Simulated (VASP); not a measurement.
# YTl (Pm-3m) in VASP: a series of runs

The runs below take YTl through single point, with PBEsol.

All numbers are computed with VASP 6.6.1; they aren't measurements. Logs are shortened: lines on timing, memory, paths and dates and some standing lists are left out, and cuts for length are marked.

## Step 1: The cell of the first run

Symmetry: Pm-3m, No. 221, cubic system. The conventional cell has a = 3.539 Å, b = 3.539 Å, c = 3.539 Å, α = 90.00°, β = 90.00°, γ = 90.00°. Y (site symmetry m-3m) has 8 Tl at 3.06 Å and 6 Y at 3.54 Å within 4.0 Å. Within 4.0 Å of Tl (site symmetry m-3m) lie 8 Y at 3.06 Å and 6 Tl at 3.54 Å.

## Step 2: Single point, PBEsol

Contents of INCAR:

```
PREC     = Accurate       # precision mode
ENCUT    = 520            # plane-wave cutoff, eV
EDIFF    = 1E-6           # SCF threshold, eV
ISMEAR   = -1             # smearing method
SIGMA    = 0.1            # smearing width, eV
LREAL    = F              # projectors in reciprocal space
LASPH    = T              # aspherical terms in the spheres
NELM     = 60             # most SCF steps
ALGO     = Normal         # electronic algorithm
ISIF     = 2              # what is computed and relaxed
LWAVE    = F              # write WAVECAR
LCHARG   = T              # write CHGCAR
GGA      = PS             # functional
LELF     = T              # ELF
LVHAR    = T            
NBANDS   = 19             # bands
```

Contents of KPOINTS:

```
Automatic mesh
0
Gamma
  12 12 12
```

Contents of POSCAR:

```
YTl
1.0
    3.5390380780      0.0000000000      0.0000000000
    0.0000000000      3.5390380780      0.0000000000
    0.0000000000      0.0000000000      3.5390380780
Y Tl
1 1
Direct
    0.5000000000      0.5000000000      0.5000000000
    0.0000000000      0.0000000000      0.0000000000
```

Potentials or basis: VASP PAW PBE potentials, release 64 (Y_sv, Tl_d).

The run is started by

```sh
$ cat potpaw_PBE.64/Y_sv/POTCAR potpaw_PBE.64/Tl_d/POTCAR > POTCAR
$ mpirun -np 1 vasp_std > vasp.out
```

OUTCAR:

```text
PREC = Accurate
   ENCUT = 520
   EDIFF = 1E-6
   ISMEAR = -1
   LREAL = F
   LASPH = T
   NELM = 60
   ISIF = 2
   GGA = PS

 ion  position               nearest neighbor table
   1  0.500  0.500  0.500-   2 3.06   2 3.06   2 3.06   2 3.06   2 3.06   2 3.06   2 3.06   2 3.06

   2  0.000  0.000  0.000-   1 3.06   1 3.06   1 3.06   1 3.06   1 3.06   1 3.06   1 3.06   1 3.06

  LATTYP: Found a simple cubic cell.
 ALAT       =     3.5390380780

  Lattice vectors:

 A1 = (   3.5390380780,   0.0000000000,   0.0000000000)
 A2 = (   0.0000000000,   3.5390380780,   0.0000000000)
 A3 = (   0.0000000000,   0.0000000000,   3.5390380780)

Analysis of symmetry for initial positions (statically):
=====================================================================
 Subroutine PRICEL returns:
 Original cell was already a primitive cell.

 Routine SETGRP: Setting up the symmetry group for a
 simple cubic supercell.

 Subroutine GETGRP returns: Found 48 space group operations
 (whereof 48 operations were pure point group operations)
 out of a pool of 48 trial point group operations.

The static configuration has the point symmetry O_h .

Analysis of symmetry for dynamics (positions and initial velocities):
=====================================================================
 Subroutine PRICEL returns:
 Original cell was already a primitive cell.

 Routine SETGRP: Setting up the symmetry group for a
 simple cubic supercell.

 Subroutine GETGRP returns: Found 48 space group operations
 (whereof 48 operations were pure point group operations)
 out of a pool of 48 trial point group operations.

The dynamic configuration has the point symmetry O_h .

 Subroutine INISYM returns: Found 48 space group operations
 (whereof 48 operations are pure point group operations),
 and found     1 'primitive' translations

----------------------------------------------------------------------------------------

                                     Primitive cell

  volume of cell :      44.3257

  direct lattice vectors                    reciprocal lattice vectors
     3.539038078  0.000000000  0.000000000     0.282562656  0.000000000  0.000000000
     0.000000000  3.539038078  0.000000000     0.000000000  0.282562656  0.000000000
     0.000000000  0.000000000  3.539038078     0.000000000  0.000000000  0.282562656

  length of vectors
     3.539038078  3.539038078  3.539038078     0.282562656  0.282562656  0.282562656

  position of ions in fractional coordinates (direct lattice)
     0.500000000  0.500000000  0.500000000
     0.000000000  0.000000000  0.000000000

  ion indices of the primitive-cell ions
   primitive index   ion index
                 1           1
                 2           2

----------------------------------------------------------------------------------------

 KPOINTS: Automatic mesh

Automatic generation of k-mesh.
 Grid dimensions read from file:
 generate k-points for:   12   12   12

 Generating k-lattice:

  Cartesian coordinates                     Fractional coordinates (reciprocal lattice)
     0.023546888  0.000000000  0.000000000     0.083333333  0.000000000  0.000000000
     0.000000000  0.023546888  0.000000000     0.000000000  0.083333333  0.000000000
     0.000000000  0.000000000  0.023546888     0.000000000  0.000000000  0.083333333

  Length of vectors
     0.023546888  0.023546888  0.023546888

  Shift w.r.t. Gamma in fractional coordinates (k-lattice)
     0.000000000  0.000000000  0.000000000

 Subroutine IBZKPT returns following result:
 ===========================================

 Found     84 irreducible k-points:

 Following reciprocal coordinates:
            Coordinates               Weight
  0.000000  0.000000  0.000000      1.000000
  0.083333  0.000000  0.000000      6.000000
  0.166667  0.000000  0.000000      6.000000
  0.250000  0.000000  0.000000      6.000000
  0.333333  0.000000  0.000000      6.000000
  0.416667  0.000000  0.000000      6.000000
[... 16 lines left out ...]
  0.333333  0.333333  0.000000     12.000000
  0.416667  0.333333  0.000000     24.000000
 [... further k-points ...]
   k-points           NKPTS =     84   k-points in BZ     NKDIM =     84   number of bands    NBANDS=     19
   number of dos      NEDOS =    301   number of ions     NIONS =      2
   total plane-waves  NPLWV =  21952
   dimension x,y,z NGX =    28 NGY =   28 NGZ =   28
   dimension x,y,z NGXF=    56 NGYF=   56 NGZF=   56
   ions per type =               1   1
   NGX,Y,Z   is equivalent  to a cutoff of  13.15, 13.15, 13.15 a.u.
   NGXF,Y,Z  is equivalent  to a cutoff of  26.31, 26.31, 26.31 a.u.
 SYSTEM =  unknown system
   PREC   = accura    normal or accurate (medium, high low for compatibility)
   ISTART =      0    job   : 0-new  1-cont  2-samecut
   ICHARG =      2    charge: 1-file 2-atom 10-const
   ISPIN  =      1    spin polarized calculation?
   LNONCOLLINEAR =      F non collinear calculations
   LSORBIT =      F    spin-orbit coupling
   LASPH  =      T    aspherical Exc in radial PAW
   ENCUT  =  520.0 eV  38.22 Ry    6.18 a.u.   6.58  6.58  6.58*2*pi/ulx,y,z
   NELM   =     60;   NELMIN=  2; NELMDL= -5     # of ELM steps
   EDIFF  = 0.1E-05   stopping-criterion for ELM
   LREAL  =      F    real-space projection
   EDIFFG = 0.1E-04   stopping-criterion for IOM
   NSW    =      0    number of steps for IOM
   IBRION =     -1    ionic relax: 0-MD 1-quasi-New 2-CG
   NFREE  =      0    steps in history (QN), initial steepest desc. (CG)
   ISIF   =      2    stress and relaxation
   ISYM   =      2    0-nonsym 1-usesym 2-fastsym
   POTIM  = 0.5000    time-step for ionic-motion
   TEBEG  =    0.0;   TEEND  =   0.0 temperature during run
   PSTRESS=    0.0 pullay stress
   NELECT =      24.0000    total number of electrons
   NUPDOWN=      -1.0000    fix difference up-down
   EMIN   =  10.00;   EMAX   =-10.00  energy-range for DOS
   EFERMI =   0.00;   METHOD = LEGACY
   ISMEAR =    -1;   SIGMA  =   0.10  broadening in eV -4-tet -1-fermi 0-gaus
   EFERMI_NEDOS =   21; number of points for ismear=-14 and -15
   IALGO  =     38    algorithm
   IMIX   =      4    mixing-type and parameters
     AMIX     =   0.40;   BMIX     =  1.00
     AMIX_MAG =   1.60;   BMIX_MAG =  1.00
  volume/ion in A,a.u.               =      22.16       149.56
  Fermi-wavevector in a.u.,A,eV,Ry     =   1.334320  2.521499 24.223948  1.780410
  Thomas-Fermi vector in A             =   2.463111
   LORBIT       =      0    0 simple, 1 ext, 2 COOP (PROOUT), +10 PAW based schemes
   GGA     = PS    functional components
   LHFCALC =     F    Hartree Fock is set to
   AEXX    =    0.0000 exact exchange contribution
   IVDW    =     0    specifies the selected vdW correction
   LEPSILON=     F    determine dielectric tensor
   LRPA    =     F    only Hartree local field effects (RPA)
 non-spin polarized calculation
  energy-cutoff  :      520.00
  volume of cell :       44.33
 maximum number of plane-waves:      1222
 NGX is ok and might be reduce to    28
   NGX = 13   NGY = 13   NGZ = 13

 number of electron      24.0000005 magnetization

 Free energy of the ion-electron system (eV)
  ---------------------------------------------------
  ext. energy  EPLUGINS =         0.00000000
  ---------------------------------------------------
  free energy    TOTEN  =       -10.08297668 eV

  energy without entropy =      -10.05017584  energy(sigma->0) =      -10.06657626

 E-fermi :   7.5203     XC(G=0): -11.4725

 val. band max:        7.5178767911   @ k =   0.5000   0.0833   0.0833
 cond. band min:       7.6324610987   @ k =   0.5000   0.5000   0.0000
 fundamental gap:      0.1145843076
 Fermi energy:         7.5203100463

 k-point     1 :       0.0000    0.0000    0.0000
  band No.  band energies     occupation
      1     -34.8730      2.00000
      2     -14.8247      2.00000
      3     -14.8247      2.00000
      4     -14.8247      2.00000
      5      -4.6123      2.00000
      6      -4.6123      2.00000
[... 11 lines left out ...]
     18      11.8155      0.00000
     19      15.3160      0.00000

 k-point     2 :       0.0833    0.0000    0.0000
  band No.  band energies     occupation
      1     -34.8709      2.00000
      2     -14.8565      2.00000
      3     -14.8231      2.00000
      4     -14.8231      2.00000
      5      -4.6069      2.00000
      6      -4.5812      2.00000
[... 11 lines left out ...]
     18      12.5894      0.00000
     19      15.8747      0.00000

 k-point     3 :       0.1667    0.0000    0.0000
  band No.  band energies     occupation
      1     -34.8653      2.00000
      2     -14.9422      2.00000
      3     -14.8188      2.00000
      4     -14.8188      2.00000
      5      -4.5920      2.00000
      6      -4.4968      2.00000
[... 11 lines left out ...]
     18      13.6485      0.00000
     19      16.8365      0.00000

 k-point     4 :       0.2500    0.0000    0.0000
  band No.  band energies     occupation
      1     -34.8576      2.00000
      2     -15.0563      2.00000
      3     -14.8130      2.00000
      4     -14.8130      2.00000
      5      -4.5717      2.00000
      6      -4.3826      2.00000
[... 11 lines left out ...]
     18      14.7772      0.00000
     19      16.9642      0.00000

 k-point     5 :       0.3333    0.0000    0.0000
  band No.  band energies     occupation
      1     -34.8499      2.00000
      2     -15.1674      2.00000
      3     -14.8072      2.00000
      4     -14.8072      2.00000
      5      -4.5512      2.00000
      6      -4.2699      2.00000
[... 11 lines left out ...]
     18      15.9754      0.00000
     19      16.3543      0.00000
[... 334 lines left out ...]
      2     -15.1992      2.00000
      3     -14.9953      2.00000
      4     -14.7771      2.00000
      5      -4.4431      2.00000
      6      -4.4120      2.00000
[... 11 lines left out ...]
     18      15.4982      0.00000
     19      16.3292      0.00000

 k-point    22 :       0.5000    0.2500    0.0000
  band No.  band energies     occupation
      1     -34.8284      2.00000
      2     -15.2252      2.00000
      3     -14.9914      2.00000
      4     -14.7745      2.00000
      5      -4.4391      2.00000
      6      -4.4243      2.00000
[... 11 lines left out ...]
     18      15.0788      0.00000
     19      16.3985      0.00000

 k-point    23 :       0.3333    0.3333    0.0000
  band No.  band energies     occupation
      1     -34.8287      2.00000
      2     -15.1192      2.00000
      3     -15.0901      2.00000
      4     -14.7726      2.00000
      5      -4.4497      2.00000
      6      -4.4285      2.00000
[... 11 lines left out ...]
     18      15.4411      0.00000
     19      15.8356      0.00000

 k-point    24 :       0.4167    0.3333    0.0000
  band No.  band energies     occupation
      1     -34.8235      2.00000
      2     -15.1753      2.00000
      3     -15.0884      2.00000
      4     -14.7641      2.00000
      5      -4.4903      2.00000
      6      -4.4253      2.00000
[... 11 lines left out ...]
     18      14.9133      0.00000
     19      15.5037      0.00000

 [... further k-points ...]

------------------------ aborting loop because EDIFF is reached ----------------------------------------

  FORCE on cell =-STRESS in cart. coord.  units (eV):
  Direction    XX          YY          ZZ          XY          YZ          ZX
  --------------------------------------------------------------------------------------
  -------------------------------------------------------------------------------------
  Total        4.1027594      4.1027594      4.1027594      0.0000000      0.0000000      0.0000000
  in kB      148.2965091    148.2965091    148.2965091      0.0000000      0.0000000      0.0000000
  external PRESSURE =     148.2965091 kB  Pullay stress =       0.0000000 kB

 VOLUME and BASIS-vectors are now :
 -----------------------------------------------------------------------------
  energy-cutoff  :      520.00
  volume of cell :       44.33
      direct lattice vectors                 reciprocal lattice vectors
     3.539038078  0.000000000  0.000000000     0.282562656  0.000000000  0.000000000
     0.000000000  3.539038078  0.000000000     0.000000000  0.282562656  0.000000000
     0.000000000  0.000000000  3.539038078     0.000000000  0.000000000  0.282562656

 POSITION                                       TOTAL-FORCE (eV/Angst)
 -----------------------------------------------------------------------------------
      1.76952      1.76952      1.76952         0.000000      0.000000      0.000000
      0.00000      0.00000      0.00000         0.000000      0.000000      0.000000
 -----------------------------------------------------------------------------------
    total drift:                               -0.000000      0.000000      0.000000

  FREE ENERGIE OF THE ION-ELECTRON SYSTEM (eV)
  ---------------------------------------------------
  free  energy   TOTEN  =       -10.0829766824 eV

  energy  without entropy=      -10.0501758432  energy(sigma->0) =      -10.06657626
```

It took 27 s on 1 thread of Intel Xeon 8481C, shared host; peak memory 0.23 GiB.

What came out:

```
Free energy            : -10.0830 eV
Pressure               : 14.8 GPa
Band gap on the k mesh : zero (bands 12 and 13 overlap by 3.24 eV)
```

Caveat: the cell stands under pressure; the PAW data sets were made with another functional, which shifts forces and pressure a little; spin-orbit coupling is left out, which moves the levels of the heavy elements.

## Step 3: Single point, PBEsol

This run uses another cell than the first one, of 23.14 Å³/atom.

Contents of INCAR:

```
PREC = Accurate ; ENCUT = 520
EDIFF = 1E-6 ; ISMEAR = -1
SIGMA = 0.1 ; LREAL = False
LASPH = True ; NELM = 80
ALGO = Normal ; ISIF = 2
LWAVE = False ; LCHARG = False
GGA = PS ; NBANDS = 19
```

Contents of KPOINTS:

```
regular mesh
0
Gamma
  12 12 12
```

Contents of POSCAR:

```
YTl
1.0
    3.5902051641      0.0000000000      0.0000000000
    0.0000000000      3.5902051641      0.0000000000
    0.0000000000      0.0000000000      3.5902051641
Y Tl
1 1
Direct
    0.5000000000      0.5000000000      0.5000000000
    0.0000000000      0.0000000000      0.0000000000
```

Potentials or basis: VASP PAW PBE potentials, release 64 (Y_sv, Tl_d).

The run is started by

```sh
$ cat potpaw_PBE.64/Y_sv/POTCAR potpaw_PBE.64/Tl_d/POTCAR > POTCAR
$ mpirun -np 1 vasp_std > vasp.out
```

Wall time 27 s (1 thread of Intel Xeon 8481C, shared host); peak memory 0.23 GiB.

It converged, with:

```
Free energy            : -10.2329 eV
Pressure               : 9.8 GPa
Band gap on the k mesh : zero (bands 12 and 13 overlap by 3.08 eV)
```

Levels at points of the mesh, in eV from the Fermi level:
```
           k point  band 8  band 9  band 10  band 11  band 12  band 13  band 14  band 15  band 16  band 17
(0.00, 0.00, 0.00)  -11.65  -11.65    -9.70    -0.18    -0.18     3.54     3.54     3.54     4.09     4.09
(0.50, 0.00, 0.00)  -11.62  -11.61    -7.06    -4.52    -0.15     0.60     0.60     3.88     5.25     8.12
(0.50, 0.50, 0.00)  -11.81  -11.34    -6.67    -1.46    -1.46     0.04     2.76     2.76     5.19     5.36
(0.50, 0.50, 0.50)  -11.33  -11.33    -4.15    -2.96    -2.96    -2.96     5.10     5.10     5.10     5.52
```

Caveat: the cell stands under pressure; the PAW data sets were made with another functional, which shifts forces and pressure a little; spin-orbit coupling is left out, which moves the levels of the heavy elements.

## Step 4: Single point, PBEsol

This run uses another cell than the first one, of 23.84 Å³/atom.

Contents of INCAR:

```
SYSTEM = YTl
PREC = Accurate
ENCUT = 520
EDIFF = 1E-7
ISMEAR = -1
SIGMA = 0.1
LREAL = .False.
LASPH = .True.
NELM = 80
ALGO = Normal
ISIF = 2
LWAVE = .False.
LCHARG = .True.
GGA = PS
LELF = .True.
LVHAR = .True.
NBANDS = 19
```

Contents of KPOINTS:

```
regular mesh
0
Gamma
  12 12 12
  0 0 0
```

Contents of POSCAR:

```
YTl
1.0
    3.6263936876      0.0000000000      0.0000000000
    0.0000000000      3.6263936876      0.0000000000
    0.0000000000      0.0000000000      3.6263936876
Y Tl
1 1
Direct
    0.5000000000      0.5000000000      0.5000000000
    0.0000000000      0.0000000000      0.0000000000
```

The run is started by

```sh
$ cat potpaw_PBE.64/Y_sv/POTCAR potpaw_PBE.64/Tl_d/POTCAR > POTCAR
$ mpirun -np 1 vasp_std > vasp.out
```

Wall time 33 s (1 thread of Intel Xeon 8481C, shared host); peak memory 0.23 GiB.

Results (log left out):

```
Free energy            : -10.3069 eV
Pressure               : 6.9 GPa
Band gap on the k mesh : zero (bands 12 and 13 overlap by 2.97 eV)
```

Levels at points of the mesh, in eV from the Fermi level:
| k point | band 8 | band 9 | band 10 | band 11 | band 12 | band 13 | band 14 | band 15 | band 16 | band 17 |
| --- | --- | --- | --- | --- | --- | --- | --- | --- | --- | --- |
| (0.00, 0.00, 0.00) | -11.60 | -11.60 | -9.56 | -0.17 | -0.17 | 3.42 | 3.42 | 3.42 | 3.95 | 3.95 |
| (0.50, 0.00, 0.00) | -11.57 | -11.57 | -7.03 | -4.45 | -0.12 | 0.60 | 0.60 | 3.76 | 5.07 | 7.98 |
| (0.50, 0.50, 0.00) | -11.75 | -11.31 | -6.61 | -1.48 | -1.48 | 0.00 | 2.67 | 2.67 | 4.94 | 5.18 |
| (0.50, 0.50, 0.50) | -11.30 | -11.30 | -4.20 | -2.86 | -2.86 | -2.86 | 4.89 | 4.89 | 4.89 | 5.33 |

Caveat: the cell stands under pressure; the PAW data sets were made with another functional, which shifts forces and pressure a little; spin-orbit coupling is left out, which moves the levels of the heavy elements.

## Step 5: Summary

```tsv
cell	gap on the mesh (eV)	pressure (GPa)
a = 3.539 Å, 2 atoms	none	14.8
a = 3.590 Å, 2 atoms	none	9.8
a = 3.626 Å, 2 atoms	none	6.9
```

Alike in all rows: task single point; level PBEsol; potentials or basis VASP PAW PBE potentials, release 64 (Y_sv, Tl_d); no spin polarisation; k mesh 12 × 12 × 12; cutoff (eV) 520; smearing fermi-dirac 0.1 eV.

Caveats: the cell stands under pressure; the PAW data sets were made with another functional, which shifts forces and pressure a little; spin-orbit coupling is left out, which moves the levels of the heavy elements.

Total energies depend on the potentials used, so only differences within one code and one set of settings carry meaning.

The gap in the log of VASP goes by the Fermi energy; the results here count the filled bands.